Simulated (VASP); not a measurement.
# LaPt3 (Pm-3m) in VASP: a series of runs, part 2 of 2

VASP 6.6.1.

## Step 3: Relaxation of cell and atoms, r2SCAN

This run uses another cell than the first one, of 16.91 Å³/atom.

POSCAR reads:

```
LaPt3
1.0
    4.0745000000      0.0000000000      0.0000000000
    0.0000000000      4.0745000000      0.0000000000
    0.0000000000      0.0000000000      4.0745000000
La Pt
1 3
Direct
    0.0000000000      0.0000000000      0.0000000000
    0.0000000000      0.5000000000      0.5000000000
    0.5000000000      0.0000000000      0.5000000000
    0.5000000000      0.5000000000      0.0000000000
```

INCAR.step1 reads:

```
SYSTEM = LaPt3
PREC = Accurate
ENCUT = 600
ISMEAR = -1
SIGMA = 0.05
LREAL = .False.
LASPH = .True.
NELM = 100
GGA = PE
ALGO = Normal
EDIFF = 1E-4
LWAVE = .True.
LCHARG = .False.
```

INCAR.step2 reads:

```
SYSTEM = LaPt3
PREC = Accurate
ENCUT = 600
EDIFF = 1E-6
ISMEAR = -1
SIGMA = 0.05
LREAL = .False.
LASPH = .True.
NELM = 100
ALGO = Normal
ISIF = 3
LWAVE = .False.
LCHARG = .False.
METAGGA = R2SCAN
LMIXTAU = .True.
IBRION = 2
NSW = 80
EDIFFG = -0.02
ISTART = 1
```

KPOINTS reads:

```
Automatic mesh
0
Gamma
  6 6 6
  0 0 0
```

Potentials or basis: VASP PAW PBE potentials, release 64 (La, Pt).

The run is started by

```bash
cat potpaw_PBE.64/La/POTCAR potpaw_PBE.64/Pt/POTCAR > POTCAR
cp INCAR.step1 INCAR
mpirun -np 1 vasp_std > vasp.out
cp INCAR.step2 INCAR
mpirun -np 1 vasp_std > vasp.out
```

OUTCAR:

```text
SYSTEM = LaPt3
   PREC = Accurate
   ENCUT = 600
   EDIFF = 1E-6
   ISMEAR = -1
   LREAL = .False.
   LASPH = .True.
   NELM = 100
   ISIF = 3
   METAGGA = R2SCAN
   IBRION = 2
   NSW = 80
   EDIFFG = -0.02
   ISTART = 1

 ion  position               nearest neighbor table
   1  0.000  0.000  0.000-   2 2.88   3 2.88   4 2.88   2 2.88   3 2.88   2 2.88   4 2.88   2 2.88
                             3 2.88   4 2.88   3 2.88   4 2.88
   2  0.000  0.500  0.500-   1 2.88   3 2.88   4 2.88   1 2.88   4 2.88   1 2.88   3 2.88   1 2.88
                             3 2.88   4 2.88   4 2.88   3 2.88
   3  0.500  0.000  0.500-   1 2.88   2 2.88   4 2.88   1 2.88   4 2.88   2 2.88   4 2.88   4 2.88
                             1 2.88   2 2.88   1 2.88   2 2.88
   4  0.500  0.500  0.000-   1 2.88   2 2.88   3 2.88   2 2.88   3 2.88   1 2.88   3 2.88   3 2.88
                             1 2.88   2 2.88   2 2.88   1 2.88

  LATTYP: Found a simple cubic cell.
 ALAT       =     4.0745000000

  Lattice vectors:

 A1 = (   4.0745000000,   0.0000000000,   0.0000000000)
 A2 = (   0.0000000000,   4.0745000000,   0.0000000000)
 A3 = (   0.0000000000,   0.0000000000,   4.0745000000)

Analysis of symmetry for initial positions (statically):
=====================================================================
 Subroutine PRICEL returns:
 Original cell was already a primitive cell.

 Routine SETGRP: Setting up the symmetry group for a
 simple cubic supercell.

 Subroutine GETGRP returns: Found 48 space group operations
 (whereof 48 operations were pure point group operations)
[... 152 lines left out ...]
   NGX = 17   NGY = 17   NGZ = 17

--------------------------------------- Ionic step        1  -------------------------------------------

 number of electron      41.0000005 magnetization

 Free energy of the ion-electron system (eV)
  ---------------------------------------------------
  ext. energy  EPLUGINS =         0.00000000
  ---------------------------------------------------
  free energy    TOTEN  =      -187.45725825 eV

  energy without entropy =     -187.43626020  energy(sigma->0) =     -187.44675922

 E-fermi :  11.3884     XC(G=0): -13.9210

 val. band max:       11.3870343991   @ k =   0.3333   0.3333   0.3333
 cond. band min:      11.4361297578   @ k =   0.1667   0.1667   0.0000
 fundamental gap:      0.0490953587
 Fermi energy:        11.3883737910

 k-point     1 :       0.0000    0.0000    0.0000
  band No.  band energies     occupation
      1     -20.6356      2.00000
      2      -4.0907      2.00000
      3      -4.0907      2.00000
      4      -4.0907      2.00000
      5       3.3444      2.00000
      6       5.0656      2.00000
[... 642 lines left out ...]
--------------------------------------- Ionic step        4  -------------------------------------------

 number of electron      41.0000000 magnetization

 Free energy of the ion-electron system (eV)
  ---------------------------------------------------
  ext. energy  EPLUGINS =         0.00000000
  ---------------------------------------------------
  free energy    TOTEN  =      -187.86243618 eV

  energy without entropy =     -187.83761568  energy(sigma->0) =     -187.85002593

 E-fermi :   9.8014     XC(G=0): -13.2561

 val. band max:        9.7764205025   @ k =   0.3333   0.3333   0.1667
 cond. band min:       9.8085276423   @ k =   0.1667   0.1667   0.0000
 fundamental gap:      0.0321071398
 Fermi energy:         9.8013637027

 k-point     1 :       0.0000    0.0000    0.0000
  band No.  band energies     occupation
      1     -22.4162      2.00000
      2      -5.8050      2.00000
      3      -5.8050      2.00000
      4      -5.8050      2.00000
      5       2.4377      2.00000
      6       4.3185      2.00000
[... 560 lines left out ...]
  FREE ENERGIE OF THE ION-ELECTRON SYSTEM (eV)
  ---------------------------------------------------
  free  energy   TOTEN  =      -187.8624361828 eV

  energy  without entropy=     -187.8376156777  energy(sigma->0) =     -187.85002593

 reached required accuracy - stopping structural energy minimisation
```

Wall time 5.9 min (1 thread of Intel Xeon 6975P-C (Granite Rapids), shared host); peak memory 0.26 GiB.

What came out:

| Item | Value |
| --- | --- |
| Free energy | -187.8624 eV |
| Relaxed volume | 18.71 Å³/atom |
| Relaxed cell | a = 4.214 Å, b = 4.214 Å, c = 4.214 Å, α = 90.00°, β = 90.00°, γ = 90.00° |
| Space group after relaxing (to 0.1 Å) | Pm-3m (No. 221) |
| Energy gained by relaxing | 101.3 meV/atom |
| Ionic steps | 4 |
| Pressure after relaxing | -0.2 GPa |
| Band gap on the k mesh | zero (an odd number of electrons rules out a gap without spin polarisation) |

The path:
| step | energy change (eV) | largest force (eV/Å) | pressure (GPa) | volume (Å³) |
| --- | --- | --- | --- | --- |
| 1 | 0.0000 | 0.0000 | 20.26 | 67.64 |
| 2 | 0.7305 | 0.0000 | -18.58 | 90.81 |
| 3 | -0.4037 | 0.0000 | -1.00 | 75.24 |
| 4 | -0.4052 | 0.0000 | -0.15 | 74.83 |

Final structure:
```xyz
4
Lattice="4.2140 0.0000 0.0000 0.0000 4.2140 0.0000 0.0000 0.0000 4.2140" Properties=species:S:1:pos:R:3 pbc="T T T"
La    0.0000    0.0000    0.0000
Pt    0.0000    2.1070    2.1070
Pt    2.1070    0.0000    2.1070
Pt    2.1070    2.1070    0.0000
```

Caveat: the PAW data sets were made with another functional, which shifts forces and pressure a little; spin-orbit coupling is left out, which moves the levels of the heavy elements.

The gap in the log of VASP goes by the Fermi energy; the results here count the filled bands.